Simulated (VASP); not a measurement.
# SbPd: cell size against the level of theory, part 3 of 3

How close do the usual functionals, with and without dispersion, come to the cell of SbPd? LASPH is on for some levels and off for others; the table marks which. The start is a cell from a database of measured crystal structures.

VASP 6.6.1, plane waves and PAW; the level of theory is named at each step.

Still holding for the runs below: The k-mesh is coarse for a metal.

So far. Step 3 (Relaxation with LDA): It ends at 19.75 Å³/atom, -1.8 % from the start, with -0.03 GPa left. The conventional cell has a = 4.051 and c = 5.558 Å. Step 4 (Relaxation with PBE): It ends at 21.06 Å³/atom, +4.8 % from the start, with 0.07 GPa left. The conventional cell has a = 4.124 and c = 5.721 Å.

**5. Relaxation with r2SCAN (continued)**

Level of this step: r2SCAN; plane waves and PAW (Sb, Pd) (VASP).

Parts of OUTCAR (step 5):

```text
  Total        0.0041667      0.0041667      0.0058165      0.0000000      0.0000000      0.0000000
  in kB        0.0810061      0.0810061      0.1130794      0.0000000      0.0000000      0.0000000
  external PRESSURE =       0.0916972 kB  Pullay stress =       0.0000000 kB

 POSITION                                       TOTAL-FORCE (eV/Angst)
 -----------------------------------------------------------------------------------
     -0.00000      2.36467      1.41818        -0.000000      0.000000      0.000000
      2.04787      1.18234      4.25454         0.000000      0.000000      0.000000
      0.00000     -0.00000      0.00000        -0.000000     -0.000000      0.000000
     -0.00000     -0.00000      2.83636        -0.000000      0.000000      0.000000
 -----------------------------------------------------------------------------------
    total drift:                               -0.000000      0.000000     -0.000000

  FREE ENERGIE OF THE ION-ELECTRON SYSTEM (eV)
  ---------------------------------------------------
  free  energy   TOTEN  =       -99.0803135241 eV

  energy  without entropy=      -99.0710782708  energy(sigma->0) =      -99.07569590

[... 2 parts as in an earlier step ...]

[... 2 further parts left out ...]
[key lines of the parts left out:]
E-fermi :   9.1722
```

The steps of the relaxation:

```csv
step,energy less that of the first step (eV),largest force (eV/Å),pressure (GPa),volume (Å³)
1,0.0000,0.0000,3.08,80.42
2,0.0081,0.0000,-3.33,85.00
3,-0.0192,0.0000,-0.04,82.45
4,-0.0198,0.0000,-0.02,82.43
5,-0.0200,0.0000,0.01,82.41
```

```csv
"conventional cell, symmetrised",before,after,change
a (Å),4.075,4.096,+0.5 %
b (Å),4.075,4.096,+0.5 %
c (Å),5.591,5.673,+1.5 %
volume (Å³/atom),20.10,20.60,+2.5 %
```

The relaxed structure:

```xyz
4
Lattice="4.0957 0.0000 0.0000 -2.0479 3.5470 0.0000 0.0000 0.0000 5.6727" Properties=species:S:1:pos:R:3 pbc="T T T"
Sb    0.0000    2.3647    1.4182
Sb    2.0479    1.1823    4.2545
Pd    0.0000    0.0000    0.0000
Pd    0.0000    0.0000    2.8364
```

It ends at 20.60 Å³/atom, +2.5 % from the start, with 0.01 GPa left. The conventional cell has a = 4.096 and c = 5.673 Å.

**6. Relaxation with PBEsol + D3(BJ)**

This step: PBEsol with D3(BJ); plane waves and PAW (Sb, Pd) (VASP 6.6.1).

A dispersion term adds the long-range attraction that semilocal functionals lack. D3 with Becke-Johnson damping keeps a finite attraction at short range.

INCAR

```
SYSTEM = SbPd
PREC = Accurate
ENCUT = 520
EDIFF = 1E-06
NELM = 100
ISMEAR = -1
SIGMA = 0.05
LREAL = .FALSE.
ALGO = Normal
GGA = PS
IVDW = 12
NBANDS = 21
LORBIT = 11
LWAVE = .FALSE.
LCHARG = .FALSE.
KPAR = 2
IBRION = 2
NSW = 60
ISIF = 3
EDIFFG = -0.01
```

POSCAR

```
SbPd
1.0
    4.0753000000      0.0000000000      0.0000000000
   -2.0376500000      3.5293133280      0.0000000000
    0.0000000000      0.0000000000      5.5910000000
Sb Pd
2 2
Direct
    0.3333333333      0.6666666667      0.2500000000
    0.6666666667      0.3333333333      0.7500000000
    0.0000000000      0.0000000000      0.0000000000
    0.0000000000      0.0000000000      0.5000000000
```

KPOINTS

```
Automatic mesh
0
Gamma
6 6 4
0 0 0
```

Potentials, in the order of the species: Sb and Pd (PBE family, release 64).

Launch:

```sh
> mpirun -np 2 vasp_std
```

The log of the run:

```text
[banner, memory and clock lines left out]
running    2 mpi-ranks, on    1 nodes
[...]
[... a notice as in an earlier step ...]

 LDA part: xc-table for (Slater+PW92), standard interpolation
 POSCAR, INCAR and KPOINTS ok, starting setup
[...]
entering main loop
       N       E                     dE             d eps       ncg     rms          rms(c)
[... 13 cycles as in an earlier step ...]
   1 F= -.25166974E+02 E0= -.25161447E+02  d E =-.251670E+02
[... from here on, the cycles between the ionic steps are left out ...]
   2 F= -.25130063E+02 E0= -.25125548E+02  d E =0.369104E-01
   3 F= -.25206926E+02 E0= -.25202417E+02  d E =-.399525E-01
   4 F= -.25206926E+02 E0= -.25202430E+02  d E =-.399524E-01
   5 F= -.25206943E+02 E0= -.25202429E+02  d E =-.164430E-04
   6 F= -.25206947E+02 E0= -.25202439E+02  d E =-.203025E-04
[...]
reached required accuracy - stopping structural energy minimisation
```

It took 31 s on 2 MPI ranks of Intel Xeon 6975P-C (Granite Rapids), shared host; peak memory 0.42 GiB.

From OUTCAR (step 6):

```text
 Edisp (eV)   -2.33227

 Edisp (eV)   -2.33292

  Total      -0.03470    -0.03470     0.00747     0.00000     0.00000    -0.00000
  in kB      -0.71578    -0.71578     0.15405     0.00000     0.00000    -0.00000
  external pressure =       -0.43 kB  Pullay stress =        0.00 kB

 POSITION                                       TOTAL-FORCE (eV/Angst)
 -----------------------------------------------------------------------------------
     -0.00000      2.32508      1.38243         0.000000     -0.000000      0.000000
      2.01358      1.16254      4.14728        -0.000000      0.000000      0.000000
      0.00000      0.00000      0.00000         0.000000      0.000000      0.000000
      2.01358      3.48762      2.76486        -0.000000      0.000000      0.000000
 -----------------------------------------------------------------------------------
    total drift:                               -0.000000      0.000000     -0.000000

  FREE ENERGIE OF THE ION-ELECTRON SYSTEM (eV)
  ---------------------------------------------------
  free  energy   TOTEN  =       -25.2069465268 eV

  energy  without entropy=      -25.1979304876  energy(sigma->0) =      -25.20243851

[... 2 parts as in an earlier step ...]

[... 2 further parts left out ...]
[key lines of the parts left out:]
E-fermi :  10.0641
```

It ends at 19.42 Å³/atom, -3.4 % from the start, with -0.04 GPa left. The conventional cell has a = 4.027 and c = 5.530 Å. Against plain PBEsol, the dispersion term moves a by -1.2 % and c by -1.2 %.

**7. The cells as a table**

This step: relaxed cells at several levels; plane waves and PAW (VASP 6.6.1).

No new run; the numbers come from the runs before.

Lengths are those of the conventional cell; cost is the wall time of each run, as given at its step, times its ranks, without the set-up around it; LASPH differs between rows, which moves results and costs too. Results by level, by row:

```csv
level,volume (Å³/atom),change from the start (%),a (Å),c (Å),cost (core minutes),LASPH
PBEsol,20.12,0.1,4.076,5.594,0.54,off
LDA,19.75,-1.8,4.051,5.558,0.607,off
PBE,21.06,4.8,4.124,5.721,1.23,off
r2SCAN,20.6,2.5,4.096,5.673,3.9,on
PBEsol + D3(BJ),19.42,-3.4,4.027,5.53,1.03,off
```

**8. What came out**

```yaml
volume_pbesol: 20.12 Å³/atom
volume_lda: 19.75 Å³/atom
volume_pbe: 21.06 Å³/atom
volume_r2scan: 20.60 Å³/atom
volume_pbesol_d3_bj: 19.42 Å³/atom
```

**Reading.** For SbPd the levels give volumes between 19.42 Å³/atom (PBEsol + D3(BJ)) and 21.06 Å³/atom (PBE), a spread of 8.5 %, while the cost of the finished runs spans a factor of 7.2. Against the volume of the start, a cell from experiment, PBEsol comes nearest (+0.1 %) and PBE lies farthest (+4.8 %); thermal expansion is in that cell alone. Within 2 % of it: PBEsol and LDA. The costs hold the number of ionic steps as well as the price of the functional. Against the listed lengths the levels give a from -1.2 % to +1.2 % and c from -1.1 % to +2.3 %. Adding D3(BJ) to PBEsol changes the volume by -3.5 % (a by -1.2 % and c by -1.2 %). Within 0.02 Å all end in space group P6_3/mmc; the runs can't lower the symmetry of the start. The k-sampling is coarse for a metal, so the Fermi level, pressures and the shape of the cell carry errors. LASPH is on for some levels and off for others, so differences between them are not the functional's alone. Each is a single relaxation on the plane waves of the start cell, so larger changes of volume carry a basis-set error that was not tested here. Zero-point and thermal expansion are not included.

[Lines on the potential files, build, host, timing and source positions are cut from VASP's logs without a mark.]

[Logs are printed without paths, hosts, clocks, repeated set-up lines and the standing remarks that a program may print on its own settings, such as how far it seeks lower states.]

[Hosts, paths, dates, database ids (printed as entryN), source tags and the programs' standing remarks are cut or masked in the printed files.]

[A measured line is paired with the nearest computed mode of its activity, which favours agreement.]

[In band tables of VASP the shares of atoms and orbitals are scaled to a sum of 1 inside the atoms' spheres.]
